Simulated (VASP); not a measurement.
# SrMg2 (C2/c) in VASP: a series of runs

One crystal, SrMg2, is run at these levels: RPBE; tasks: single point.

Everything below comes from runs of VASP 6.6.1. Logs are shortened: lines on timing, memory, paths and dates and some standing lists are left out, and cuts for length are marked.

**1. The structure**

The structure is monoclinic, space group C2/c (No. 15). The conventional cell has a = 10.571 Å, b = 6.124 Å, c = 6.766 Å, α = 90.00°, β = 118.71°, γ = 90.00°. Around Sr (site symmetry 2) lie 10 Mg at 3.45 to 3.71 Å and 2 Sr at 3.58 Å. Mg (site symmetry 1) is surrounded by 5 Sr at 3.45 to 3.71 Å and 7 Mg at 3.48 to 3.63 Å.

The cell comes from a database or a generator and needn't be the stable form of this composition.

**2. Single point, RPBE**

INCAR

```
SYSTEM = SrMg2
PREC     = Accurate       ! precision mode
ENCUT    = 520            ! plane-wave cutoff, eV
EDIFF    = 1E-6           ! SCF threshold, eV
ISMEAR   = 0              ! smearing method
SIGMA    = 0.02           ! smearing width, eV
LREAL    = .FALSE.        ! projectors in reciprocal space
LASPH    = .TRUE.         ! aspherical terms in the spheres
NELM     = 80             ! most SCF steps
ALGO     = Normal         ! electronic algorithm
ISIF     = 2              ! what is computed and relaxed
LWAVE    = .FALSE.        ! write WAVECAR
LCHARG   = .FALSE.        ! write CHGCAR
GGA      = RP             ! functional
NBANDS   = 35             ! bands
```

KPOINTS

```
Automatic mesh
0
G
  5 5 5
  0 0 0
```

POSCAR

```
SrMg2
6.1082
    0.865292884974     -0.501266657935      0.000000000000
    0.865292884974      0.501266657935      0.000000000000
   -0.532149405717      0.000000000000      0.971407124849
Sr Mg
2 4
Direct
    0.0954250000      0.9045750000      0.2500000000
    0.9045750000      0.0954250000      0.7500000000
    0.2538450000      0.4182600000      0.7520160000
    0.5817400000      0.7461550000      0.7479840000
    0.4182600000      0.2538450000      0.2520160000
    0.7461550000      0.5817400000      0.2479840000
```

Potentials or basis: VASP PAW PBE potentials, release 64 (Sr_sv, Mg_pv).

Launch:

```sh
$ cat potpaw_PBE.64/Sr_sv/POTCAR potpaw_PBE.64/Mg_pv/POTCAR > POTCAR
$ mpirun -np 1 vasp_std > vasp.out
```

OUTCAR:

```text
SYSTEM = SrMg2
   PREC = Accurate
   ENCUT = 520
   EDIFF = 1E-6
   ISMEAR = 0
   LREAL = .FALSE.
   LASPH = .TRUE.
   NELM = 80
   ISIF = 2
   GGA = RP

 ion  position               nearest neighbor table
   1  0.095  0.905  0.250-   6 3.45   5 3.45   6 3.55   5 3.55   4 3.56   3 3.56   2 3.58   2 3.58
                             6 3.59   5 3.59   3 3.71   4 3.71   2 5.08   2 5.08
   2  0.905  0.095  0.750-   4 3.45   3 3.45   4 3.55   3 3.55   6 3.56   5 3.56   1 3.58   1 3.58
                             3 3.59   4 3.59   6 3.71   5 3.71   1 5.08   1 5.08
   3  0.254  0.418  0.752-   2 3.45   2 3.55   1 3.56   2 3.59   1 3.71
   4  0.582  0.746  0.748-   2 3.45   2 3.55   1 3.56   2 3.59   1 3.71
   5  0.418  0.254  0.252-   1 3.45   1 3.55   2 3.56   1 3.59   2 3.71
   6  0.746  0.582  0.248-   1 3.45   1 3.55   2 3.56   1 3.59   2 3.71

  LATTYP: Found a base centered monoclinic cell.
 ALAT       =    10.5707640000
 B/A-ratio  =     0.5793028773
 C/A-ratio  =     0.6400241678
 COS(beta)  =    -0.4804454442

  Lattice vectors:

 A1 = (   5.2853820000,  -3.0618370000,   0.0000000000)
 A2 = (   5.2853820000,   3.0618370000,   0.0000000000)
 A3 = (  -3.2504750000,   0.0000000000,   5.9335490000)

Analysis of symmetry for initial positions (statically):
=====================================================================
 Subroutine PRICEL returns:
 Original cell was already a primitive cell.

 Routine SETGRP: Setting up the symmetry group for a
 base centered monoclinic supercell.

 Subroutine GETGRP returns: Found  4 space group operations
 (whereof  2 operations were pure point group operations)
 out of a pool of  4 trial point group operations.

The static configuration has the point symmetry S_2 .
 The point group associated with its full space group is C_2h.

Analysis of symmetry for dynamics (positions and initial velocities):
=====================================================================
 Subroutine PRICEL returns:
 Original cell was already a primitive cell.

 Routine SETGRP: Setting up the symmetry group for a
 base centered monoclinic supercell.

 Subroutine GETGRP returns: Found  4 space group operations
 (whereof  2 operations were pure point group operations)
 out of a pool of  4 trial point group operations.

The dynamic configuration has the point symmetry S_2 .
 The point group associated with its full space group is C_2h.

 Subroutine INISYM returns: Found  4 space group operations
 (whereof  2 operations are pure point group operations),
 and found     1 'primitive' translations

----------------------------------------------------------------------------------------

                                     Primitive cell

  volume of cell :     192.0450

  direct lattice vectors                    reciprocal lattice vectors
     5.285382000 -3.061837000  0.000000000     0.094600542 -0.163300659  0.051823402
     5.285382000  3.061837000  0.000000000     0.094600542  0.163300659  0.051823402
    -3.250475000  0.000000000  5.933549000     0.000000000  0.000000000  0.168533200

  length of vectors
     6.108200120  6.108200120  6.765544432     0.195709051  0.195709051  0.168533200

  position of ions in fractional coordinates (direct lattice)
     0.095425000  0.904575000  0.250000000
     0.904575000  0.095425000  0.750000000
     0.253845000  0.418260000  0.752016000
     0.581740000  0.746155000  0.747984000
     0.418260000  0.253845000  0.252016000
     0.746155000  0.581740000  0.247984000

  ion indices of the primitive-cell ions
   primitive index   ion index
                 1           1
                 2           2
                 3           3
                 4           4
                 5           5
                 6           6

----------------------------------------------------------------------------------------

 KPOINTS: Automatic mesh

Automatic generation of k-mesh.
 Grid dimensions read from file:
 generate k-points for:    5    5    5

 Generating k-lattice:

  Cartesian coordinates                     Fractional coordinates (reciprocal lattice)
     0.018920108 -0.032660132  0.010364680     0.200000000 -0.000000000 -0.000000000
     0.018920108  0.032660132  0.010364680    -0.000000000  0.200000000 -0.000000000
     0.000000000  0.000000000  0.033706640     0.000000000  0.000000000  0.200000000

  Length of vectors
     0.039141810  0.039141810  0.033706640

  Shift w.r.t. Gamma in fractional coordinates (k-lattice)
     0.000000000  0.000000000  0.000000000

 Subroutine IBZKPT returns following result:
 ===========================================

 Found     39 irreducible k-points:

 Following reciprocal coordinates:
            Coordinates               Weight
  0.000000  0.000000  0.000000      1.000000
  0.200000 -0.000000  0.000000      4.000000
  0.400000 -0.000000  0.000000      4.000000
  0.200000  0.200000  0.000000      2.000000
  0.400000  0.200000  0.000000      4.000000
 -0.400000  0.200000  0.000000      4.000000
[... 16 lines left out ...]
 -0.200000 -0.400000  0.200000      4.000000
 -0.200000 -0.200000  0.200000      2.000000
 [... further k-points ...]
   k-points           NKPTS =     39   k-points in BZ     NKDIM =     39   number of bands    NBANDS=     35
   number of dos      NEDOS =    301   number of ions     NIONS =      6
   total plane-waves  NPLWV = 115200
   dimension x,y,z NGX =    48 NGY =   48 NGZ =   50
   dimension x,y,z NGXF=    96 NGYF=   96 NGZF=  100
   ions per type =               2   4
   NGX,Y,Z   is equivalent  to a cutoff of  13.06, 13.06, 12.29 a.u.
   NGXF,Y,Z  is equivalent  to a cutoff of  26.13, 26.13, 24.57 a.u.
 SYSTEM =  SrMg2
   PREC   = accura    normal or accurate (medium, high low for compatibility)
   ISTART =      0    job   : 0-new  1-cont  2-samecut
   ICHARG =      2    charge: 1-file 2-atom 10-const
   ISPIN  =      1    spin polarized calculation?
   LNONCOLLINEAR =      F non collinear calculations
   LSORBIT =      F    spin-orbit coupling
   LASPH  =      T    aspherical Exc in radial PAW
   ENCUT  =  520.0 eV  38.22 Ry    6.18 a.u.  11.36 11.36 12.58*2*pi/ulx,y,z
   NELM   =     80;   NELMIN=  2; NELMDL= -5     # of ELM steps
   EDIFF  = 0.1E-05   stopping-criterion for ELM
   LREAL  =      F    real-space projection
   EDIFFG = 0.1E-04   stopping-criterion for IOM
   NSW    =      0    number of steps for IOM
   IBRION =     -1    ionic relax: 0-MD 1-quasi-New 2-CG
   NFREE  =      0    steps in history (QN), initial steepest desc. (CG)
   ISIF   =      2    stress and relaxation
   ISYM   =      2    0-nonsym 1-usesym 2-fastsym
   POTIM  = 0.5000    time-step for ionic-motion
   TEBEG  =    0.0;   TEEND  =   0.0 temperature during run
   PSTRESS=    0.0 pullay stress
   NELECT =      52.0000    total number of electrons
   NUPDOWN=      -1.0000    fix difference up-down
   EMIN   =  10.00;   EMAX   =-10.00  energy-range for DOS
   EFERMI =   0.00;   METHOD = LEGACY
   ISMEAR =     0;   SIGMA  =   0.02  broadening in eV -4-tet -1-fermi 0-gaus
   EFERMI_NEDOS =   21; number of points for ismear=-14 and -15
   IALGO  =     38    algorithm
   IMIX   =      4    mixing-type and parameters
     AMIX     =   0.40;   BMIX     =  1.00
     AMIX_MAG =   1.60;   BMIX_MAG =  1.00
  volume/ion in A,a.u.               =      32.01       216.00
  Fermi-wavevector in a.u.,A,eV,Ry     =   1.059111  2.001430 15.261884  1.121717
  Thomas-Fermi vector in A             =   2.194445
   LORBIT       =      0    0 simple, 1 ext, 2 COOP (PROOUT), +10 PAW based schemes
   GGA     = RP    functional components
   LHFCALC =     F    Hartree Fock is set to
   AEXX    =    0.0000 exact exchange contribution
   IVDW    =     0    specifies the selected vdW correction
   LEPSILON=     F    determine dielectric tensor
   LRPA    =     F    only Hartree local field effects (RPA)
 non-spin polarized calculation
 Gauss-broadening in eV      SIGMA  =   0.02
  energy-cutoff  :      520.00
  volume of cell :      192.04
 maximum number of plane-waves:      5192
 NGX is ok and might be reduce to    48
   NGX = 23   NGY = 23   NGZ = 25

 number of electron      51.9999986 magnetization

 Free energy of the ion-electron system (eV)
  ---------------------------------------------------
  ext. energy  EPLUGINS =         0.00000000
  ---------------------------------------------------
  free energy    TOTEN  =        -7.82329999 eV

  energy without entropy =       -7.82258687  energy(sigma->0) =       -7.82294343

 E-fermi :   1.9963     XC(G=0):  -8.1369

 val. band max:        1.9806494115   @ k =  -0.4000   0.2000   0.0000
 cond. band min:       2.0001259701   @ k =  -0.4000   0.0000   0.2000
 fundamental gap:      0.0194765587
 Fermi energy:         1.9962554840

 k-point     1 :       0.0000    0.0000    0.0000
  band No.  band energies     occupation
      1     -40.8567      2.00000
      2     -40.8563      2.00000
      3     -40.8563      2.00000
      4     -40.8558      2.00000
      5     -40.8547      2.00000
      6     -40.8514      2.00000
[... 27 lines left out ...]
     34       4.5792      0.00000
     35       4.6099      0.00000

 k-point     2 :       0.2000   -0.0000    0.0000
  band No.  band energies     occupation
      1     -40.8568      2.00000
      2     -40.8566      2.00000
      3     -40.8561      2.00000
      4     -40.8555      2.00000
      5     -40.8545      2.00000
      6     -40.8518      2.00000
[... 27 lines left out ...]
     34       4.5039      0.00000
     35       5.2662      0.00000

 k-point     3 :       0.4000   -0.0000    0.0000
  band No.  band energies     occupation
      1     -40.8569      2.00000
      2     -40.8568      2.00000
      3     -40.8556      2.00000
      4     -40.8552      2.00000
      5     -40.8541      2.00000
      6     -40.8524      2.00000
[... 27 lines left out ...]
     34       5.1189      0.00000
     35       5.2977      0.00000
[... 723 lines left out ...]
 k-point    23 :      -0.2000   -0.4000    0.2000
  band No.  band energies     occupation
      1     -40.8573      2.00000
      2     -40.8570      2.00000
      3     -40.8551      2.00000
      4     -40.8549      2.00000
      5     -40.8541      2.00000
      6     -40.8517      2.00000
[... 27 lines left out ...]
     34       5.0518      0.00000
     35       5.4880      0.00000

 k-point    24 :      -0.2000   -0.2000    0.2000
  band No.  band energies     occupation
      1     -40.8573      2.00000
      2     -40.8569      2.00000
      3     -40.8554      2.00000
      4     -40.8551      2.00000
      5     -40.8543      2.00000
      6     -40.8513      2.00000
[... 27 lines left out ...]
     34       5.0720      0.00000
     35       5.1060      0.00000

 [... further k-points ...]

------------------------ aborting loop because EDIFF is reached ----------------------------------------

  FORCE on cell =-STRESS in cart. coord.  units (eV):
  Direction    XX          YY          ZZ          XY          YZ          ZX
  --------------------------------------------------------------------------------------
  -------------------------------------------------------------------------------------
  Total        0.5148900      0.6413401      1.7280104      0.0000000      0.0000000     -0.8423720
  in kB        4.2955822      5.3505205     14.4163047      0.0000000      0.0000000     -7.0276724
  external PRESSURE =       8.0208025 kB  Pullay stress =       0.0000000 kB

 VOLUME and BASIS-vectors are now :
 -----------------------------------------------------------------------------
  energy-cutoff  :      520.00
  volume of cell :      192.04
      direct lattice vectors                 reciprocal lattice vectors
     5.285382000 -3.061837000  0.000000000     0.094600542 -0.163300659  0.051823402
     5.285382000  3.061837000  0.000000000     0.094600542  0.163300659  0.051823402
    -3.250475000  0.000000000  5.933549000     0.000000000  0.000000000  0.168533200

 POSITION                                       TOTAL-FORCE (eV/Angst)
 -----------------------------------------------------------------------------------
      4.47276      2.47749      1.48339         0.000000     -0.099456      0.000000
      2.84753     -2.47749      4.45016        -0.000000      0.099456      0.000000
      1.10792      0.50341      4.46212         0.002567      0.007956     -0.068787
      4.58713      0.50341      4.43820        -0.002567      0.007956      0.068787
      2.73316     -0.50341      1.49535         0.002567     -0.007956     -0.068787
      6.21237     -0.50341      1.47143        -0.002567     -0.007956      0.068787
 -----------------------------------------------------------------------------------
    total drift:                                0.000000      0.000000     -0.000000

  FREE ENERGIE OF THE ION-ELECTRON SYSTEM (eV)
  ---------------------------------------------------
  free  energy   TOTEN  =        -7.8232999929 eV

  energy  without entropy=       -7.8225868697  energy(sigma->0) =       -7.82294343
```

It took 3 min on 1 thread of Intel Xeon Platinum 8488C (Sapphire Rapids), shared host; peak memory 0.45 GiB.

Results:

```
Free energy            : -7.8233 eV
Pressure               : 0.8 GPa
Largest force          : 0.099 eV/Å
Band gap on the k mesh : none (metal or under the smearing width)
```

Forces on the atoms (eV/Å):
```
Sr   0.000 -0.099  0.000
Sr   0.000  0.099  0.000
Mg   0.003  0.008 -0.069
Mg  -0.003  0.008  0.069
Mg   0.003 -0.008 -0.069
Mg  -0.003 -0.008  0.069
```

Caveat: the PAW data sets were made with another functional, which shifts forces and pressure a little.

**3. Single point, RPBE**

run.py

```python
from ase.calculators.vasp import Vasp
from ase.dft.bandgap import bandgap
from ase.io import read

atoms = read('SrMg2.xyz')
calc = Vasp(
    directory='calc',
    xc='rpbe',
    pp='PBE',
    setups='materialsproject',
    prec='Accurate',
    encut=520,
    ediff=1e-06,
    ismear=0,
    sigma=0.02,
    lreal=False,
    lasph=True,
    nelm=100,
    algo='Fast',
    isif=2,
    lwave=False,
    lcharg=True,
    lelf=True,
    lvhar=True,
    kpts=[5, 5, 5],
    gamma=True,
)
atoms.calc = calc

print('energy (eV):', atoms.get_potential_energy())
print('free energy (eV):', atoms.get_potential_energy(force_consistent=True))
print('forces (eV/A):')
print(atoms.get_forces())
print('stress (eV/A^3, Voigt):', atoms.get_stress())
print('Fermi level (eV):', calc.get_fermi_level())
gap, top, bottom = bandgap(calc)
print('band gap (eV):', gap, 'from (spin, k, band)', top, 'to', bottom)
```

SrMg2.xyz

```xyz
6
Lattice="5.2853820000 -3.0618370000 0.0000000000 5.2853820000 3.0618370000 0.0000000000 -3.2504750000 0.0000000000 5.9335490000" Properties=species:S:1:pos:R:3 pbc="T T T"
Sr     4.4727632500      2.4774854086      1.4833872500
Sr     2.8475257500     -2.4774854086      4.4501617500
Mg     1.1079224615      0.5034119304      4.4621237848
Mg     4.5871290385      0.5034119304      4.4381997152
Mg     2.7331599615     -0.5034119304      1.4953492848
Mg     6.2123665385     -0.5034119304      1.4714252152
```

Potentials or basis: VASP PAW PBE potentials, release 64 (Sr_sv, Mg_pv).

Launch:

```sh
$ python run.py
```

Run time: 4.6 min. Hardware: 1 thread of Intel Xeon Platinum 8488C (Sapphire Rapids), shared host; peak memory 0.44 GiB.

Results (log left out):

```
Free energy            : -7.8233 eV
Pressure               : 0.8 GPa
Largest force          : 0.099 eV/Å
Band gap on the k mesh : none (metal or under the smearing width)
```

Forces on the atoms (eV/Å):
```
Sr   0.000 -0.099  0.000
Sr   0.000  0.099  0.000
Mg   0.003  0.008 -0.069
Mg  -0.003  0.008  0.069
Mg   0.003 -0.008 -0.069
Mg  -0.003 -0.008  0.069
```

Stress tensor (GPa, compression positive):
```
 0.43  0.00 -0.70
 0.00  0.53  0.00
-0.70  0.00  1.44
```

Levels at points of the mesh, in eV from the Fermi level:
| k point | band 22 | band 23 | band 24 | band 25 | band 26 | band 27 | band 28 | band 29 | band 30 | band 31 |
| --- | --- | --- | --- | --- | --- | --- | --- | --- | --- | --- |
| (0.00, 0.00, 0.00) | -1.89 | -0.91 | -0.55 | -0.54 | -0.35 | -0.31 | 0.52 | 0.72 | 0.90 | 1.34 |

Caveat: the PAW data sets were made with another functional, which shifts forces and pressure a little.
